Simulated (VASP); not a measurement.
# Cu3Rh4O8 (a cell with a defect) in VASP: notebook, part 2 of 2

VASP 6.6.1. The steps go on from the part before.

## Step 4: Single point, PBE+D3(BJ)

Input file INCAR:

```
PREC = Accurate ; ENCUT = 520
EDIFF = 1E-7 ; ISMEAR = -1
SIGMA = 0.05 ; LREAL = Auto
LASPH = T ; NELM = 100
ALGO = Fast ; ISIF = 2
LWAVE = F ; LCHARG = F
GGA = PE ; IVDW = 12
NBANDS = 84 ; NELECT = 142.0
```

Input file KPOINTS:

```
Automatic mesh
0
Gamma
  2 2 2
```

Input file POSCAR:

```
Cu3Rh4O8
1.0
   -3.1057500000     -1.7931060000      5.7788830000
    3.1057500000     -1.7931060000      5.7788830000
    0.0000000000      3.5862110000      5.7788830000
Rh O Cu
4 8 3
Direct
    0.5071584572      0.4919930382      0.5115383733
    0.0013554131     -0.0079499077      0.4891444960
    0.0015331398      0.4755893259      0.0135605953
    0.5182548260     -0.0156258791      0.0024167514
    0.0964636133      0.0936945559      0.1025800641
    0.9068071853      0.8992405750      0.8690885939
    0.6148935773      0.5793788063      0.1193897896
    0.3737621533      0.3767244008      0.9310667842
    0.6185828018      0.1007690692      0.6040007562
    0.3853822989      0.9086053529      0.3938298729
    0.1279422844      0.5786224744      0.6264956268
    0.8850396319      0.3713794854      0.4111003669
    0.5168048925      0.4799699895      0.0058064128
    0.5281432876      0.0191840990      0.4702221986
    0.0076830163      0.4851522266      0.5239529495
```

Run with:

```console
cat potpaw_PBE.64/Rh_pv/POTCAR potpaw_PBE.64/O/POTCAR potpaw_PBE.64/Cu/POTCAR > POTCAR
mpirun -np 1 vasp_std > vasp.out
```

It took 7.8 min on 1 thread of Intel Xeon Platinum 8559C (Emerald Rapids), shared host; peak memory 0.43 GiB.

The run converged. Its results:

| Item | Value |
| --- | --- |
| Free energy | -86.7231 eV |
| Largest force | 2.011 eV/Å |
| Band gap on the k mesh | 0.54 eV, direct |
| Dispersion energy per atom | -0.234 eV |

Forces in eV/Å, atoms in the order of the input:
```
Rh   0.542  0.729 -0.432
Rh  -1.108  1.057  1.304
Rh   0.742 -0.577  0.750
Rh   1.229  0.561 -1.019
O   -0.465 -0.267  1.194
O   -0.352  1.062 -0.277
O    0.471 -0.448  1.123
O   -1.129 -1.576  0.152
O    0.365  0.412  0.720
O   -1.248 -0.247 -0.212
O    1.020 -0.473 -0.523
O   -0.372 -1.192  1.534
Cu   0.179  0.450 -0.862
Cu   0.299  0.431 -1.918
Cu  -0.175  0.077 -1.535
```

Levels at points of the mesh, in eV from the valence-band top:
| k point | band 68 | band 69 | band 70 | band 71 | band 72 | band 73 | band 74 | band 75 |
| --- | --- | --- | --- | --- | --- | --- | --- | --- |
| (0.00, 0.00, 0.00) | -0.84 | -0.67 | -0.57 | -0.44 | 1.07 | 1.26 | 1.32 | 1.80 |
| (0.50, 0.00, 0.00) | -0.69 | -0.65 | -0.55 | -0.14 | 0.65 | 0.94 | 1.05 | 1.56 |
| (0.00, 0.50, 0.00) | -0.78 | -0.66 | -0.46 | 0.00 | 0.54 | 0.77 | 1.32 | 1.39 |
| (0.00, 0.00, 0.50) | -0.66 | -0.51 | -0.40 | -0.18 | 0.57 | 0.70 | 1.25 | 1.47 |
| (0.50, 0.50, 0.00) | -0.68 | -0.50 | -0.33 | -0.11 | 0.66 | 1.09 | 1.30 | 1.55 |
| (0.50, 0.00, 0.50) | -0.66 | -0.59 | -0.46 | -0.02 | 0.69 | 1.08 | 1.16 | 1.50 |
| (0.00, 0.50, 0.50) | -0.61 | -0.59 | -0.50 | -0.11 | 0.89 | 1.03 | 1.14 | 1.32 |
| (0.50, 0.50, 0.50) | -0.78 | -0.66 | -0.52 | -0.36 | 1.19 | 1.52 | 1.64 | 1.81 |

Caveat: the k mesh is coarse (spacing up to 0.61 Å⁻¹), so the values aren't converged; the cell carries a net charge on a neutralising background, which shifts energy and pressure; the cell is charged against a uniform background, so pressure and absolute levels hang on convention.

## Step 5: Single point, PBE+D3(BJ)

Input file INCAR:

```
ALGO = Fast ; EDIFF = 1E-7
ENCUT = 520 ; GGA = PE
ISIF = 2 ; ISMEAR = -1
IVDW = 12 ; LASPH = T
LCHARG = T ; LELF = T
LREAL = Auto ; LVHAR = T
LWAVE = F ; NBANDS = 84
NELECT = 142.0 ; NELM = 100
PREC = Accurate ; SIGMA = 0.05
```

Input file KPOINTS:

```
k-points
0
Gamma
  2 2 2
```

Input file POSCAR:

```
Cu3Rh4O8
1.0
   -3.1057500000     -1.7931060000      5.7788830000
    3.1057500000     -1.7931060000      5.7788830000
    0.0000000000      3.5862110000      5.7788830000
Rh O Cu
4 8 3
Direct
    0.5194063462      0.4820884680      0.4860244867
    0.0207395625     -0.0148074068      0.4938184016
    0.0289198248      0.4783764778     -0.0127889731
    0.5165931629     -0.0094955435      0.0023087832
    0.1304944046      0.0888941470      0.1216289081
    0.9204354198      0.8560065379      0.8790193140
    0.6223505005      0.5877694814      0.1021059275
    0.4019080700      0.3892863201      0.8989419217
    0.6174104346      0.0871359437      0.6117114521
    0.3964587745      0.8872902967      0.4051067163
    0.1375828357      0.5893899676      0.5828824058
    0.9009461142      0.3707038217      0.3751042897
    0.4975028235      0.4722593235      0.0273509630
    0.5222261664     -0.0384113608      0.5172956167
    0.0114400580      0.4799259310      0.4952779697
```

Run with:

```console
cat potpaw_PBE.64/Rh_pv/POTCAR potpaw_PBE.64/O/POTCAR potpaw_PBE.64/Cu/POTCAR > POTCAR
mpirun -np 1 vasp_std > vasp.out
```

It took 7.7 min on 1 thread of Intel Xeon Platinum 8559C (Emerald Rapids), shared host; peak memory 0.44 GiB.

It converged, with:

| Property | Result |
| --- | --- |
| Free energy | -87.1332 eV |
| Largest force | 2.679 eV/Å |
| Band gap on the k mesh | 0.37 eV, indirect (least direct gap 0.53 eV) |
| Dispersion energy per atom | -0.234 eV |

Forces in eV/Å, atoms in the order of the input:
```
Rh   0.516  0.634  0.631
Rh   0.096  1.462 -0.805
Rh   1.245  0.520 -1.114
Rh  -0.977 -0.001 -0.566
O   -0.276 -1.257 -1.000
O    0.951  0.118  0.948
O    0.073 -0.224  0.425
O   -0.870 -0.419 -1.421
O   -0.297 -0.240  0.481
O   -1.184 -0.634 -0.831
O    0.373  0.767  0.242
O   -0.120 -0.047  2.676
Cu   0.133 -0.348  0.707
Cu   0.323 -0.050  0.131
Cu   0.013 -0.281 -0.504
```

Levels at points of the mesh, in eV from the valence-band top:
```
           k point  band 68  band 69  band 70  band 71  band 72  band 73  band 74  band 75
(0.00, 0.00, 0.00)    -1.12    -0.99    -0.76    -0.50     0.82     0.99     1.13     1.56
(0.50, 0.00, 0.00)    -0.97    -0.81    -0.71    -0.04     0.53     0.56     0.85     1.39
(0.00, 0.50, 0.00)    -1.02    -0.71    -0.56    -0.16     0.37     0.46     1.09     1.25
(0.00, 0.00, 0.50)    -1.01    -0.60    -0.49    -0.27     0.41     0.44     1.08     1.29
(0.50, 0.50, 0.00)    -0.93    -0.64    -0.49    -0.19     0.58     0.77     1.01     1.23
(0.50, 0.00, 0.50)    -0.96    -0.75    -0.60    -0.11     0.52     0.80     1.08     1.21
(0.00, 0.50, 0.50)    -0.89    -0.82    -0.77     0.00     0.67     0.89     1.00     1.12
(0.50, 0.50, 0.50)    -1.14    -1.03    -0.90    -0.33     0.99     1.22     1.29     1.69
```

Caveat: the k mesh is coarse (spacing up to 0.61 Å⁻¹), so the values aren't converged; the cell carries a net charge on a neutralising background, which shifts energy and pressure; the cell is charged against a uniform background, so pressure and absolute levels hang on convention. A hybrid or GW would open this gap; PBE tends to underestimate it.
